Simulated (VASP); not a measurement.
# What goes wrong when the modes of SnS2 are computed with a bad input, part 2 of 3

Some phonon runs on SnS2 get a fault in the input on purpose. Which of them show, and how? The starting structure is a cell with measured lattice constants from the literature and the atomic positions of a computed structure of the Materials Project.

VASP 6.6.1.

### 2. Reference modes (continued)

Level of this step: LDA; plane waves and PAW (Sn_d, S) (VASP).

Parts of OUTCAR (step 2):

```text
ion  position               nearest neighbor table
   1  0.000  0.000  0.000-   2 2.56   3 2.56   3 2.56   2 2.56   2 2.56   3 2.56
   2  0.667  0.333  0.742-   1 2.56   1 2.56   1 2.56
   3  0.333  0.667  0.258-   1 2.56   1 2.56   1 2.56

  LATTYP: Found a hexagonal cell.
 ALAT       =     3.6315740732
 C/A-ratio  =     1.5685813656

 Subroutine GETGRP returns: Found 12 space group operations
 (whereof 12 operations were pure point group operations)

The static configuration has the point symmetry D_3d.

 Found     72 irreducible k-points:

   k-points           NKPTS =     72   k-points in BZ     NKDIM =     72   number of bands    NBANDS=     19

   dimension x,y,z NGX =    28 NGY =   28 NGZ =   40
   dimension x,y,z NGXF=    56 NGYF=   56 NGZF=   80

   ENCUT  =  450.0 eV  33.07 Ry    5.75 a.u.   6.28  6.28  9.85*2*pi/ulx,y,z

   NELECT =      26.0000    total number of electrons

 k-points in reciprocal lattice and weights: Automatic mesh
   0.00000000  0.00000000  0.00000000       0.002
   0.10000000  0.00000000  0.00000000       0.010
   0.20000000  0.00000000  0.00000000       0.010
   0.30000000  0.00000000  0.00000000       0.010
   0.40000000  0.00000000  0.00000000       0.010
   0.50000000  0.00000000  0.00000000       0.005
   0.10000000  0.10000000  0.00000000       0.010
   0.20000000  0.10000000  0.00000000       0.020
   0.30000000  0.10000000  0.00000000       0.020
[...]
0.40000000  0.20000000  0.50000000       0.010
   0.30000000  0.30000000  0.50000000       0.010

 average (electrostatic) potential at core
       1-101.1246       2 -85.9026       3 -85.9026

  Total        0.0017659      0.0017659      0.0011053     -0.0000000     -0.0000000      0.0000000
  in kB        0.0434866      0.0434866      0.0272186     -0.0000000     -0.0000000      0.0000000
  external PRESSURE =       0.0380639 kB  Pullay stress =       0.0000000 kB

  energy-cutoff  :      450.00
  volume of cell :       65.06
      direct lattice vectors                 reciprocal lattice vectors
     3.631574073  0.000000000  0.000000000     0.275362688  0.158980722  0.000000000
    -1.815787037  3.145035403  0.000000000     0.000000000  0.317961445  0.000000000
     0.000000000  0.000000000  5.696419419     0.000000000  0.000000000  0.175548871

 POSITION                                       TOTAL-FORCE (eV/Angst)
 -----------------------------------------------------------------------------------
      0.00000      0.00000      0.00000        -0.000000      0.000000      0.000000
      1.81579      1.04835      4.22940         0.000000      0.000000     -0.000214
     -0.00000      2.09669      1.46702         0.000000     -0.000000      0.000214
 -----------------------------------------------------------------------------------
    total drift:                               -0.000000      0.000000      0.000000

 MACROSCOPIC STATIC DIELECTRIC TENSOR (including local field effects in DFT)
 ------------------------------------------------------
           9.226620     0.000000     0.000000
          -0.000000     9.226620     0.000000
           0.000000    -0.000000     7.753654
 ------------------------------------------------------

 PIEZOELECTRIC TENSOR (including local field effects)  for field in x, y, z        (C/m^2)
          XX          YY          ZZ          XY          YZ          ZX
  --------------------------------------------------------------------------------
  x     0.00000     0.00000     0.00000     0.00000     0.00000     0.00000
  y     0.00000     0.00000     0.00000     0.00000     0.00000     0.00000
  z     0.00000     0.00000     0.00000     0.00000     0.00000     0.00000

 BORN EFFECTIVE CHARGES (including local field effects) (in |e|, cummulative output)
 ---------------------------------------------------------------------------------
 ion    1
    1     4.91787     0.00000     0.00000
    2     0.00000     4.91787     0.00000
    3     0.00000     0.00000     2.12147
 ion    2
    1    -2.45893     0.00000    -0.00000
    2     0.00000    -2.45893    -0.00000
    3     0.00000     0.00000    -1.06073
 ion    3
    1    -2.45893     0.00000    -0.00000
    2     0.00000    -2.45893     0.00000
    3    -0.00000     0.00000    -1.06073

 Eigenvectors and eigenvalues of the dynamical matrix
 ----------------------------------------------------

   1 f  =   10.108345 THz    63.512608 2PiTHz  337.178112 cm-1    41.804739 meV
             X         Y         Z           dx          dy          dz
      0.000000  0.000000  0.000000    -0.000000    0.000000   -0.592438
      1.815787  1.048345  4.229402    -0.000000    0.000000    0.569657
     -0.000000  2.096690  1.467018     0.000000   -0.000000    0.569657

   2 f  =    9.243380 THz    58.077867 2PiTHz  308.325957 cm-1    38.227529 meV
             X         Y         Z           dx          dy          dz
      0.000000  0.000000  0.000000    -0.000000    0.000000    0.000000
      1.815787  1.048345  4.229402    -0.000000    0.000000    0.707107
     -0.000000  2.096690  1.467018     0.000000   -0.000000   -0.707107

   3 f  =    6.368960 THz    40.017359 2PiTHz  212.445654 cm-1    26.339892 meV
             X         Y         Z           dx          dy          dz
      0.000000  0.000000  0.000000    -0.000000    0.000000    0.000000
      1.815787  1.048345  4.229402    -0.707107   -0.000011   -0.000000
     -0.000000  2.096690  1.467018     0.707107    0.000011    0.000000

   4 f  =    6.368960 THz    40.017359 2PiTHz  212.445654 cm-1    26.339892 meV
             X         Y         Z           dx          dy          dz
      0.000000  0.000000  0.000000     0.000000   -0.000000    0.000000
      1.815787  1.048345  4.229402     0.000011   -0.707107    0.000000
     -0.000000  2.096690  1.467018    -0.000011    0.707107    0.000000

   5 f  =    6.173586 THz    38.789782 2PiTHz  205.928649 cm-1    25.531887 meV
             X         Y         Z           dx          dy          dz
      0.000000  0.000000  0.000000     0.592151   -0.000019   -0.000000
      1.815787  1.048345  4.229402    -0.569806    0.000019    0.000000
     -0.000000  2.096690  1.467018    -0.569806    0.000019   -0.000000

   6 f  =    6.173586 THz    38.789782 2PiTHz  205.928649 cm-1    25.531887 meV
             X         Y         Z           dx          dy          dz
      0.000000  0.000000  0.000000    -0.000019   -0.592151    0.000000
      1.815787  1.048345  4.229402     0.000019    0.569806    0.000000
     -0.000000  2.096690  1.467018     0.000019    0.569806    0.000000

   7 f/i=    0.000697 THz     0.004379 2PiTHz    0.023249 cm-1     0.002883 meV
             X         Y         Z           dx          dy          dz
      0.000000  0.000000  0.000000     0.783239   -0.189456    0.000000
      1.815787  1.048345  4.229402     0.406977   -0.098443    0.000000
     -0.000000  2.096690  1.467018     0.406977   -0.098443    0.000000

   8 f/i=    0.000697 THz     0.004379 2PiTHz    0.023249 cm-1     0.002883 meV
             X         Y         Z           dx          dy          dz
      0.000000  0.000000  0.000000     0.189456    0.783239    0.000000
      1.815787  1.048345  4.229402     0.098443    0.406977    0.000000
     -0.000000  2.096690  1.467018     0.098443    0.406977    0.000000

   9 f/i=    0.002454 THz     0.015418 2PiTHz    0.081852 cm-1     0.010148 meV
             X         Y         Z           dx          dy          dz
      0.000000  0.000000  0.000000    -0.000000   -0.000000    0.805616
      1.815787  1.048345  4.229402    -0.000000   -0.000000    0.418917
     -0.000000  2.096690  1.467018    -0.000000   -0.000000    0.418917

 MACROSCOPIC STATIC DIELECTRIC TENSOR IONIC CONTRIBUTION
 ------------------------------------------------------
          10.361016    -0.000000     0.000000
          -0.000000    10.361016    -0.000000
           0.000000    -0.000000     0.718838
 ------------------------------------------------------

 ELASTIC MODULI CONTR FROM IONIC RELAXATION (kBar)
 Direction    XX          YY          ZZ          XY          YZ          ZX
 --------------------------------------------------------------------------------
 XX        -195.8904   -185.4977   -435.9018     -0.0000     36.7958      0.0000
 YY        -185.4977   -195.8904   -435.9018     -0.0000    -36.7958      0.0000
 ZZ        -435.9018   -435.9018   -996.4145     -0.0000      0.0000      0.0000
 XY          -0.0000     -0.0000     -0.0000     -5.1964      0.0000     45.9457
 YZ          36.7958    -36.7958      0.0000      0.0000   -260.5532     -0.0000
 ZX           0.0000      0.0000      0.0000     45.9457     -0.0000   -406.2466
 --------------------------------------------------------------------------------

 PIEZOELECTRIC TENSOR IONIC CONTR  for field in x, y, z        (C/m^2)
          XX          YY          ZZ          XY          YZ          ZX
  --------------------------------------------------------------------------------
  x    -0.00000    -0.00000    -0.00000     0.00000    -0.00000    -0.00000
  y    -0.00000     0.00000    -0.00000    -0.00000     0.00000     0.00000
  z    -0.00000    -0.00000    -0.00000    -0.00000    -0.00000     0.00000
```

Energies printed during the response cycles are not total energies of the cell.

Reference: the zone-centre modes are A2u 337.2, A1g 308.3, Eg 212.4, Eu 205.9 cm⁻¹.

### 3. Modes with finite displacements, else as the reference

Against step 2 the input has IBRION = 6, NFREE = 2, POTIM = 0.015, no LEPSILON and no LPEAD (also changed: NSW).

INCAR

```
SYSTEM = SnS2
PREC = Accurate
ENCUT = 450
EDIFF = 1E-08
NELM = 100
ISMEAR = 0
SIGMA = 0.03
LREAL = .FALSE.
ALGO = Normal
GGA = CA
NBANDS = 19
LORBIT = 11
LWAVE = .FALSE.
LCHARG = .FALSE.
KPAR = 4
IBRION = 6
NFREE = 2
POTIM = 0.015
NSW = 1
ISIF = 2
```

POSCAR

```
SnS2
1.0
    3.6315740732      0.0000000000      0.0000000000
   -1.8157870366      3.1450354031      0.0000000000
    0.0000000000      0.0000000000      5.6964194191
Sn S
1 2
Direct
    0.0000000000      0.0000000000      0.0000000000
    0.6666666667      0.3333333333      0.7424666717
    0.3333333333      0.6666666667      0.2575333283
```

KPOINTS

```
Automatic mesh
0
Gamma
10 10 6
0 0 0
```

PAW data sets: Sn_d and S (LDA family, release 64).

Launch:

```console
> mpirun -np 4 vasp_std
```

The program printed:

```text
[... set-up lines as in an earlier step ...]
 entering main loop
       N       E                     dE             d eps       ncg     rms          rms(c)
[... 14 cycles as in an earlier step ...]
   1 F= -.15072671E+02 E0= -.15072671E+02  d E =-.292462E-24
[... from here on, the cycles between the ionic steps are left out ...]
   2 F= -.15071941E+02 E0= -.15071941E+02  d E =-.282590E-24
   3 F= -.15071941E+02 E0= -.15071941E+02  d E =-.287688E-24
   4 F= -.15070709E+02 E0= -.15070709E+02  d E =-.528273E-24
   5 F= -.15070709E+02 E0= -.15070709E+02  d E =-.527503E-24
   6 F= -.15072189E+02 E0= -.15072189E+02  d E =-.252250E-27
   7 F= -.15072189E+02 E0= -.15072189E+02  d E =-.250686E-27
   8 F= -.15071543E+02 E0= -.15071543E+02  d E =-.242579E-26
   9 F= -.15071561E+02 E0= -.15071561E+02  d E =-.288548E-21
 Finite differences progress:
  Degree of freedom:   4/  4
  Displacement:        2/  2
  Total:               8/  8
```

Wall time 4 min (4 MPI ranks of AMD EPYC 7R43, shared host); peak memory 2 GiB; 16 min of CPU time.

Parts of OUTCAR (step 3):

```text
  Total       -0.0923627     -0.0923627     -0.2245165      0.0000000      0.0000000     -0.0000000
  in kB       -2.2744932     -2.2744932     -5.5288705      0.0000000      0.0000000     -0.0000000
  external PRESSURE =      -3.3592857 kB  Pullay stress =       0.0000000 kB

 POSITION                                       TOTAL-FORCE (eV/Angst)
 -----------------------------------------------------------------------------------
      0.00000      0.00000      0.00000        -0.000000      0.000000     -0.129438
      1.81579      1.04835      4.21440        -0.000000      0.000000      0.147895
     -0.00000      2.09669      1.46702         0.000000      0.000000     -0.018456
 -----------------------------------------------------------------------------------
    total drift:                                0.000000      0.000000      0.000030

  FREE ENERGIE OF THE ION-ELECTRON SYSTEM (eV)
  ---------------------------------------------------
  free  energy   TOTEN  =       -15.0715606278 eV

  energy  without entropy=      -15.0715606278  energy(sigma->0) =      -15.07156063

[... 2 parts as in an earlier step ...]

[... 1 further part left out ...]
[key lines of the parts left out:]
E-fermi :   5.4174
```

The last energy, forces and stress in OUTCAR belong to the last displaced cell, not to that of POSCAR.

With finite displacements, else as the reference the modes are A2u 337.2, A1g 308.3, Eg 212.4, Eu 206.0 cm⁻¹; the largest shift is +0.1 cm⁻¹, in Eu, from the reference.

### 4. Modes with a cutoff far too low

A slip made on purpose: a cutoff far too low. Against step 2 the input has ENCUT = 140 (also changed: NELM).

INCAR

```
SYSTEM = SnS2
PREC = Accurate
ENCUT = 140
EDIFF = 1E-08
NELM = 60
ISMEAR = 0
SIGMA = 0.03
LREAL = .FALSE.
ALGO = Normal
GGA = CA
NBANDS = 19
LORBIT = 11
LWAVE = .FALSE.
LCHARG = .FALSE.
KPAR = 4
IBRION = 8
LEPSILON = .TRUE.
LPEAD = .TRUE.
ISIF = 2
```

POSCAR is that of step 3.

KPOINTS is that of step 3.

Launch:

```console
> mpirun -np 4 vasp_std
```

The program printed:

```text
[... set-up lines as in an earlier step ...]
 entering main loop
       N       E                     dE             d eps       ncg     rms          rms(c)
DAV:   1     0.797911274626E+02    0.79791E+02   -0.69949E+03  3117   0.506E+02
DAV:   2    -0.623575101480E+01   -0.86027E+02   -0.83941E+02  3189   0.173E+02
DAV:   3    -0.914419169630E+01   -0.29084E+01   -0.29009E+01  3301   0.328E+01
DAV:   4    -0.916028858838E+01   -0.16097E-01   -0.16094E-01  3138   0.253E+00
[...]
DAV:  15    -0.775867375620E+01    0.60611E-07   -0.11229E-07  2877   0.237E-03    0.340E-03
DAV:  16    -0.775867372144E+01    0.34764E-07   -0.15511E-08  1714   0.831E-04    0.306E-03
DAV:  17    -0.775867371291E+01    0.85238E-08   -0.44606E-09  1452   0.502E-04
   1 F= -.77586737E+01 E0= -.77586737E+01  d E =-.272106E-14
 Linear response reoptimize wavefunctions to high precision
DAV:   1    -0.775867371685E+01   -0.39363E-08   -0.15535E-09  1592   0.202E-04
DAV:   2    -0.775867371683E+01    0.19099E-10   -0.11039E-10  1440   0.632E-05
 Linear response to external field (no local field effect), progress :
[...]
RMM:  13    -0.968745932764E-01    0.28819E-08    0.35092E-09 14165   0.352E-06    0.189E-06
 first order change of Fermi-energy  -0.56072E-03
 force on displaced ion       2 direction 1 :  -5.217   0.000   0.000
 Born effective charge ion    2 direction 1 :  -2.501  -0.001  -0.000
 Linear response progress:
  Degree of freedom:   4/  4
       N       E                     dE             d eps       ncg     rms          rms(c)
RMM:   1    -0.119040777949E+00   -0.11904E+00    0.40438E-02  6060   0.149E+00
RMM:   2    -0.116063412517E+00    0.29774E-02   -0.47786E-03  4678   0.326E-01    0.188E-01
RMM:   3    -0.115717767598E+00    0.34564E-03   -0.63150E-04  4968   0.100E-01    0.101E-01
RMM:   4    -0.115712570759E+00    0.51968E-05   -0.12002E-04  5145   0.463E-02    0.544E-02
[...]
RMM:  10    -0.115861678673E+00   -0.77601E-07   -0.80835E-08  5016   0.646E-05    0.225E-05
RMM:  11    -0.115861764881E+00   -0.86207E-07    0.71897E-09  5063   0.242E-05    0.759E-06
RMM:  12    -0.115861770920E+00   -0.60396E-08    0.15493E-08  5264   0.108E-05    0.251E-06
 first order change of Fermi-energy  -0.49898E+00
 force on displaced ion       2 direction 3 :   0.000  -0.000 -11.831
 Born effective charge ion    2 direction 3 :   0.000   0.000  -1.042
 Born effective charges drift removed
 Linear response finished
```

It took 78 s on 4 MPI ranks; peak memory 0.94 GiB.

Parts of OUTCAR (step 4):

```text
  Total      -74.2651861    -74.2651861    -74.3840088      0.0000000      0.0000000      0.0000000
  in kB    -1828.8304844  -1828.8304843  -1831.7565746      0.0000000      0.0000000      0.0000000
  external PRESSURE =   -1829.8058478 kB  Pullay stress =       0.0000000 kB

 POSITION                                       TOTAL-FORCE (eV/Angst)
 -----------------------------------------------------------------------------------
      0.00000      0.00000      0.00000         0.000000      0.000000      0.000000
      1.81579      1.04835      4.22940         0.000000     -0.000000     -0.070969
     -0.00000      2.09669      1.46702        -0.000000      0.000000      0.070969
 -----------------------------------------------------------------------------------
    total drift:                               -0.000000     -0.000000     -0.000000

 MACROSCOPIC STATIC DIELECTRIC TENSOR (including local field effects in DFT)
 ------------------------------------------------------
           9.883613     0.000000     0.000000
           0.000000     9.883613    -0.000000
           0.000000     0.000000     8.363908
 ------------------------------------------------------

 MACROSCOPIC STATIC DIELECTRIC TENSOR IONIC CONTRIBUTION
 ------------------------------------------------------
           8.900736    -0.000000    -0.000000
          -0.000000     8.900736     0.000000
          -0.000000     0.000000     0.623247
 ------------------------------------------------------

[... 1 part as in an earlier step ...]

[... 1 further part left out ...]
```

With a cutoff far too low the modes are A2u 354.4, A1g 345.7, Eg 235.1, Eu 226.1 cm⁻¹; the largest shift is +37.4 cm⁻¹, in A1g, from the reference.

### 5. Modes with a loose electronic threshold

A slip made on purpose: a loose electronic threshold. Against step 2 the input has EDIFF = 1E-04, IBRION = 6, NFREE = 2, POTIM = 0.015, no LEPSILON and no LPEAD (also changed: NELM and NSW).

INCAR

```
SYSTEM = SnS2
PREC = Accurate
ENCUT = 450
EDIFF = 1E-04
NELM = 60
ISMEAR = 0
SIGMA = 0.03
LREAL = .FALSE.
ALGO = Normal
GGA = CA
NBANDS = 19
LORBIT = 11
LWAVE = .FALSE.
LCHARG = .FALSE.
KPAR = 4
IBRION = 6
NFREE = 2
POTIM = 0.015
NSW = 1
ISIF = 2
```

POSCAR is that of step 4.

KPOINTS is that of step 4.

Launch:

```console
> mpirun -np 4 vasp_std
```

The program printed:

```text
[... set-up lines as in an earlier step ...]
 entering main loop
       N       E                     dE             d eps       ncg     rms          rms(c)
[... 9 cycles as in an earlier step ...]
DAV:  10    -0.150726706248E+02    0.38280E-05   -0.33265E-04  3029   0.124E-01
   1 F= -.15072671E+02 E0= -.15072671E+02  d E =-.227409E-24
[... from here on, the cycles between the ionic steps are left out ...]
   2 F= -.15071940E+02 E0= -.15071940E+02  d E =-.465618E-24
   3 F= -.15071942E+02 E0= -.15071942E+02  d E =-.584073E-24
   4 F= -.15070751E+02 E0= -.15070751E+02  d E =-.567580E-24
   5 F= -.15070752E+02 E0= -.15070752E+02  d E =-.672310E-24
   6 F= -.15072236E+02 E0= -.15072236E+02  d E =-.305971E-27
   7 F= -.15072213E+02 E0= -.15072213E+02  d E =-.234437E-27
   8 F= -.15071499E+02 E0= -.15071499E+02  d E =-.223603E-26
   9 F= -.15071564E+02 E0= -.15071564E+02  d E =-.409851E-21
 Finite differences progress:
  Degree of freedom:   4/  4
  Displacement:        2/  2
  Total:               8/  8
```

Elapsed: 1.8 min, on 4 MPI ranks; peak memory 2 GiB.

OUTCAR, selected parts (step 5):

```text
  Total       -0.1264542     -0.1264542     -0.2547558      0.0000000      0.0000000      0.0000000
  in kB       -3.1140204     -3.1140204     -6.2735329      0.0000000      0.0000000      0.0000000
  external PRESSURE =      -4.1671913 kB  Pullay stress =       0.0000000 kB

 POSITION                                       TOTAL-FORCE (eV/Angst)
 -----------------------------------------------------------------------------------
      0.00000      0.00000      0.00000        -0.000000      0.000000     -0.121752
      1.81579      1.04835      4.21440         0.000000     -0.000000      0.141703
     -0.00000      2.09669      1.46702         0.000000      0.000000     -0.019951
 -----------------------------------------------------------------------------------
    total drift:                                0.000239      0.000012     -0.001624

  FREE ENERGIE OF THE ION-ELECTRON SYSTEM (eV)
  ---------------------------------------------------
  free  energy   TOTEN  =       -15.0715643387 eV

  energy  without entropy=      -15.0715643387  energy(sigma->0) =      -15.07156434

[... 2 parts as in an earlier step ...]

[... 1 further part left out ...]
[key lines of the parts left out:]
E-fermi :   5.4176
```

With a loose electronic threshold the modes are A2u 333.8, A1g 305.5, Eu 209.6, Eg 209.5 cm⁻¹; the largest shift is +3.6 cm⁻¹, in Eu, from finite displacements, else as the reference.

[end of part 2 of 3]

[Lines on the potential files, build, host, timing and source positions are cut from VASP's logs without a mark.]

[Logs are printed without paths, hosts, clocks, repeated set-up lines and the standing remarks that a program may print on its own settings, such as how far it seeks lower states.]

[Hosts, paths, dates, database ids (printed as entryN), source tags and the programs' standing remarks are cut or masked in the printed files.]
